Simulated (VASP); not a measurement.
# CaOs3 (Fm-3m) in VASP: single point with PBEsol

Aim: the single point of CaOs3 with PBEsol.

Program: VASP 6.6.1. These are calculated values, not measurements. Logs are shortened: lines on timing, memory, paths and dates and some standing lists are left out, and cuts for length are marked.

## Step 1: The cell of the first run

Symmetry: Fm-3m, No. 225, cubic system. The conventional cell has a = 6.960 Å, b = 6.960 Å, c = 6.960 Å, α = 90.00°, β = 90.00°, γ = 90.00°. Within 4.0 Å of Ca (site symmetry m-3m) lie 14 Os at 3.01 to 3.48 Å. Os (site symmetry -43m) has 4 Ca at 3.01 Å and 10 Os at 3.01 to 3.48 Å within 4.0 Å. Within 4.0 Å of Os (site symmetry m-3m) lie 8 Os at 3.01 Å and 6 Ca at 3.48 Å.

## Step 2: Single point, PBEsol (Au replaced by Os, lengths x 1.025, strained)

Contents of INCAR:

```
SYSTEM = CaOs3
PREC = Accurate
ENCUT = 520
EDIFF = 1E-6
ISMEAR = 0
SIGMA = 0.1
LREAL = .FALSE.
LASPH = .TRUE.
NELM = 60
ALGO = Normal
ISIF = 2
LWAVE = .FALSE.
LCHARG = .FALSE.
GGA = PS
NBANDS = 25
```

Contents of KPOINTS:

```
Automatic mesh
0
G
  10 10 10
  0 0 0
```

Contents of POSCAR:

```
CaOs3
1.0
    0.0000000000      3.4799866388      3.4799866388
    3.4799866388      0.0000000000      3.4799866388
    3.4799866388      3.4799866388      0.0000000000
Ca Os
1 3
Direct
    0.0000000000      0.0000000000      0.0000000000
    0.2500000000      0.2500000000      0.2500000000
    0.7500000000      0.7500000000      0.7500000000
    0.5000000000      0.5000000000      0.5000000000
```

Potentials or basis: VASP PAW PBE potentials, release 64 (Ca_sv, Os).

The run is started by

```bash
$ cat potpaw_PBE.64/Ca_sv/POTCAR potpaw_PBE.64/Os/POTCAR > POTCAR
$ mpirun -np 1 vasp_std > vasp.out
```

OUTCAR:

```text
SYSTEM = CaOs3
   PREC = Accurate
   ENCUT = 520
   EDIFF = 1E-6
   ISMEAR = 0
   LREAL = .FALSE.
   LASPH = .TRUE.
   NELM = 60
   ISIF = 2
   GGA = PS

 ion  position               nearest neighbor table
   1  0.000  0.000  0.000-   3 3.01   3 3.01   3 3.01   2 3.01   3 3.01   2 3.01   2 3.01   2 3.01

   2  0.250  0.250  0.250-   1 3.01   1 3.01   1 3.01   1 3.01   4 3.01   4 3.01   4 3.01   4 3.01

   3  0.750  0.750  0.750-   4 3.01   4 3.01   4 3.01   1 3.01   4 3.01   1 3.01   1 3.01   1 3.01

   4  0.500  0.500  0.500-   2 3.01   2 3.01   2 3.01   2 3.01   3 3.01   3 3.01   3 3.01   3 3.01

  LATTYP: Found a face centered cubic cell.
 ALAT       =     6.9599732776

  Lattice vectors:

 A1 = (   0.0000000000,   3.4799866388,   3.4799866388)
 A2 = (   3.4799866388,   0.0000000000,   3.4799866388)
 A3 = (   3.4799866388,   3.4799866388,   0.0000000000)

Analysis of symmetry for initial positions (statically):
=====================================================================
 Subroutine PRICEL returns:
 Original cell was already a primitive cell.

 Routine SETGRP: Setting up the symmetry group for a
 face centered cubic supercell.

 Subroutine GETGRP returns: Found 48 space group operations
 (whereof 48 operations were pure point group operations)
 out of a pool of 48 trial point group operations.

The static configuration has the point symmetry O_h .

Analysis of symmetry for dynamics (positions and initial velocities):
=====================================================================
 Subroutine PRICEL returns:
 Original cell was already a primitive cell.

 Routine SETGRP: Setting up the symmetry group for a
 face centered cubic supercell.

 Subroutine GETGRP returns: Found 48 space group operations
 (whereof 48 operations were pure point group operations)
 out of a pool of 48 trial point group operations.

The dynamic configuration has the point symmetry O_h .

 Subroutine INISYM returns: Found 48 space group operations
 (whereof 48 operations are pure point group operations),
 and found     1 'primitive' translations

----------------------------------------------------------------------------------------

                                     Primitive cell

  volume of cell :      84.2874

  direct lattice vectors                    reciprocal lattice vectors
     0.000000000  3.479986639  3.479986639    -0.143678713  0.143678713  0.143678713
     3.479986639  0.000000000  3.479986639     0.143678713 -0.143678713  0.143678713
     3.479986639  3.479986639  0.000000000     0.143678713  0.143678713 -0.143678713

  length of vectors
     4.921444301  4.921444301  4.921444301     0.248858830  0.248858830  0.248858830

  position of ions in fractional coordinates (direct lattice)
     0.000000000  0.000000000  0.000000000
     0.250000000  0.250000000  0.250000000
     0.750000000  0.750000000  0.750000000
     0.500000000  0.500000000  0.500000000

  ion indices of the primitive-cell ions
   primitive index   ion index
                 1           1
                 2           2
                 3           3
                 4           4

----------------------------------------------------------------------------------------

 KPOINTS: Automatic mesh

Automatic generation of k-mesh.
 Grid dimensions read from file:
 generate k-points for:   10   10   10

 Generating k-lattice:

  Cartesian coordinates                     Fractional coordinates (reciprocal lattice)
    -0.014367871  0.014367871  0.014367871     0.100000000  0.000000000  0.000000000
     0.014367871 -0.014367871  0.014367871     0.000000000  0.100000000  0.000000000
     0.014367871  0.014367871 -0.014367871     0.000000000  0.000000000  0.100000000

  Length of vectors
     0.024885883  0.024885883  0.024885883

  Shift w.r.t. Gamma in fractional coordinates (k-lattice)
     0.000000000  0.000000000  0.000000000

 Subroutine IBZKPT returns following result:
 ===========================================

 Found     47 irreducible k-points:

 Following reciprocal coordinates:
            Coordinates               Weight
  0.000000  0.000000  0.000000      1.000000
  0.100000  0.000000  0.000000      8.000000
  0.200000  0.000000  0.000000      8.000000
  0.300000  0.000000  0.000000      8.000000
  0.400000  0.000000  0.000000      8.000000
  0.500000  0.000000  0.000000      4.000000
[... 16 lines left out ...]
  0.300000  0.300000  0.000000      6.000000
  0.400000  0.300000  0.000000     24.000000
 [... further k-points ...]
   k-points           NKPTS =     47   k-points in BZ     NKDIM =     47   number of bands    NBANDS=     25
   number of dos      NEDOS =    301   number of ions     NIONS =      4
   total plane-waves  NPLWV =  64000
   dimension x,y,z NGX =    40 NGY =   40 NGZ =   40
   dimension x,y,z NGXF=    80 NGYF=   80 NGZF=   80
   ions per type =               1   3
   NGX,Y,Z   is equivalent  to a cutoff of  13.51, 13.51, 13.51 a.u.
   NGXF,Y,Z  is equivalent  to a cutoff of  27.02, 27.02, 27.02 a.u.
 SYSTEM =  CaOs3
   PREC   = accura    normal or accurate (medium, high low for compatibility)
   ISTART =      0    job   : 0-new  1-cont  2-samecut
   ICHARG =      2    charge: 1-file 2-atom 10-const
   ISPIN  =      1    spin polarized calculation?
   LNONCOLLINEAR =      F non collinear calculations
   LSORBIT =      F    spin-orbit coupling
   LASPH  =      T    aspherical Exc in radial PAW
   ENCUT  =  520.0 eV  38.22 Ry    6.18 a.u.   9.15  9.15  9.15*2*pi/ulx,y,z
   NELM   =     60;   NELMIN=  2; NELMDL= -5     # of ELM steps
   EDIFF  = 0.1E-05   stopping-criterion for ELM
   LREAL  =      F    real-space projection
   EDIFFG = 0.1E-04   stopping-criterion for IOM
   NSW    =      0    number of steps for IOM
   IBRION =     -1    ionic relax: 0-MD 1-quasi-New 2-CG
   NFREE  =      0    steps in history (QN), initial steepest desc. (CG)
   ISIF   =      2    stress and relaxation
   ISYM   =      2    0-nonsym 1-usesym 2-fastsym
   POTIM  = 0.5000    time-step for ionic-motion
   TEBEG  =    0.0;   TEEND  =   0.0 temperature during run
   PSTRESS=    0.0 pullay stress
   NELECT =      34.0000    total number of electrons
   NUPDOWN=      -1.0000    fix difference up-down
   EMIN   =  10.00;   EMAX   =-10.00  energy-range for DOS
   EFERMI =   0.00;   METHOD = LEGACY
   ISMEAR =     0;   SIGMA  =   0.10  broadening in eV -4-tet -1-fermi 0-gaus
   EFERMI_NEDOS =   21; number of points for ismear=-14 and -15
   IALGO  =     38    algorithm
   IMIX   =      4    mixing-type and parameters
     AMIX     =   0.40;   BMIX     =  1.00
     AMIX_MAG =   1.60;   BMIX_MAG =  1.00
  volume/ion in A,a.u.               =      21.07       142.20
  Fermi-wavevector in a.u.,A,eV,Ry     =   1.209614  2.285839 19.907591  1.463167
  Thomas-Fermi vector in A             =   2.345186
   LORBIT       =      0    0 simple, 1 ext, 2 COOP (PROOUT), +10 PAW based schemes
   GGA     = PS    functional components
   LHFCALC =     F    Hartree Fock is set to
   AEXX    =    0.0000 exact exchange contribution
   IVDW    =     0    specifies the selected vdW correction
   LEPSILON=     F    determine dielectric tensor
   LRPA    =     F    only Hartree local field effects (RPA)
 non-spin polarized calculation
 Gauss-broadening in eV      SIGMA  =   0.10
  energy-cutoff  :      520.00
  volume of cell :       84.29
 maximum number of plane-waves:      2288
 NGX is ok and might be reduce to    40
   NGX = 19   NGY = 19   NGZ = 19

 number of electron      33.9999999 magnetization

 Free energy of the ion-electron system (eV)
  ---------------------------------------------------
  ext. energy  EPLUGINS =         0.00000000
  ---------------------------------------------------
  free energy    TOTEN  =       -32.23885383 eV

  energy without entropy =      -32.18649869  energy(sigma->0) =      -32.21267626

 E-fermi :   4.2799     XC(G=0): -11.4910

 val. band max:        4.2769339291   @ k =  -0.3000   0.1000   0.0000
 cond. band min:       4.2821974403   @ k =  -0.1000   0.1000   0.0000
 fundamental gap:      0.0052635113
 Fermi energy:         4.2799001336

 k-point     1 :       0.0000    0.0000    0.0000
  band No.  band energies     occupation
      1     -34.9480      2.00000
      2     -16.1392      2.00000
      3     -16.1392      2.00000
      4     -16.1392      2.00000
      5      -2.7246      2.00000
      6       0.6716      2.00000
[... 17 lines left out ...]
     24       8.2967      0.00000
     25      10.1796      0.00000

 k-point     2 :       0.1000    0.0000    0.0000
  band No.  band energies     occupation
      1     -34.9479      2.00000
      2     -16.1410      2.00000
      3     -16.1393      2.00000
      4     -16.1393      2.00000
      5      -2.6019      2.00000
      6       0.7354      2.00000
[... 17 lines left out ...]
     24       8.5783      0.00000
     25      10.0459      0.00000

 k-point     3 :       0.2000    0.0000    0.0000
  band No.  band energies     occupation
      1     -34.9476      2.00000
      2     -16.1458      2.00000
      3     -16.1395      2.00000
      4     -16.1395      2.00000
      5      -2.2473      2.00000
      6       0.9174      2.00000
[... 17 lines left out ...]
     24       8.9062      0.00000
     25       9.7891      0.00000

 k-point     4 :       0.3000    0.0000    0.0000
  band No.  band energies     occupation
      1     -34.9471      2.00000
      2     -16.1515      2.00000
      3     -16.1397      2.00000
      4     -16.1397      2.00000
      5      -1.7010      2.00000
      6       1.1841      2.00000
[... 17 lines left out ...]
     24       9.0391      0.00000
     25       9.6549      0.00000
[... 477 lines left out ...]
 k-point    22 :      -0.2000    0.2000    0.0000
  band No.  band energies     occupation
      1     -34.9470      2.00000
      2     -16.1508      2.00000
      3     -16.1415      2.00000
      4     -16.1399      2.00000
      5      -1.5396      2.00000
      6       1.0633      2.00000
[... 17 lines left out ...]
     24       9.1326      0.00000
     25       9.7864      0.00000

 k-point    23 :       0.3000    0.3000    0.0000
  band No.  band energies     occupation
      1     -34.9469      2.00000
      2     -16.1545      2.00000
      3     -16.1390      2.00000
      4     -16.1390      2.00000
      5      -1.3704      2.00000
      6       0.6154      2.00000
[... 17 lines left out ...]
     24       6.9826      0.00000
     25       9.8557      0.00000

 k-point    24 :       0.4000    0.3000    0.0000
  band No.  band energies     occupation
      1     -34.9466      2.00000
      2     -16.1564      2.00000
      3     -16.1399      2.00000
      4     -16.1390      2.00000
      5      -0.9067      2.00000
      6       0.3878      2.00000
[... 17 lines left out ...]
     24       7.3548      0.00000
     25       9.7556      0.00000

 [... further k-points ...]

------------------------ aborting loop because EDIFF is reached ----------------------------------------

  FORCE on cell =-STRESS in cart. coord.  units (eV):
  Direction    XX          YY          ZZ          XY          YZ          ZX
  --------------------------------------------------------------------------------------
  -------------------------------------------------------------------------------------
  Total      -18.0543428    -18.0543428    -18.0543428     -0.0000000      0.0000000     -0.0000000
  in kB     -343.1859828   -343.1859828   -343.1859828     -0.0000000      0.0000000     -0.0000000
  external PRESSURE =    -343.1859828 kB  Pullay stress =       0.0000000 kB

 VOLUME and BASIS-vectors are now :
 -----------------------------------------------------------------------------
  energy-cutoff  :      520.00
  volume of cell :       84.29
      direct lattice vectors                 reciprocal lattice vectors
     0.000000000  3.479986639  3.479986639    -0.143678713  0.143678713  0.143678713
     3.479986639  0.000000000  3.479986639     0.143678713 -0.143678713  0.143678713
     3.479986639  3.479986639  0.000000000     0.143678713  0.143678713 -0.143678713

 POSITION                                       TOTAL-FORCE (eV/Angst)
 -----------------------------------------------------------------------------------
      0.00000      0.00000      0.00000        -0.000000      0.000000      0.000000
      1.73999      1.73999      1.73999        -0.000000     -0.000000     -0.000000
      5.21998      5.21998      5.21998         0.000000      0.000000      0.000000
      3.47999      3.47999      3.47999        -0.000000      0.000000      0.000000
 -----------------------------------------------------------------------------------
    total drift:                               -0.000000      0.000000      0.000000

  FREE ENERGIE OF THE ION-ELECTRON SYSTEM (eV)
  ---------------------------------------------------
  free  energy   TOTEN  =       -32.2388538287 eV

  energy  without entropy=      -32.1864986889  energy(sigma->0) =      -32.21267626
```

It took 2.2 min on 1 thread of Oxide Virtual Turin-like, shared host; peak memory 0.25 GiB.

Results:

- Free energy: -32.2389 eV
- Pressure: -34.3 GPa
- Band gap on the k mesh: zero (band 17 reaches 4.54 eV, above the bottom of band 18 at 4.14 eV)

Caveat: the cell differs from its parent crystal (Au replaced by Os, lengths x 1.025, strained); the PAW data sets were made with another functional, which shifts forces and pressure a little; spin-orbit coupling is left out, which moves the levels of the heavy elements.
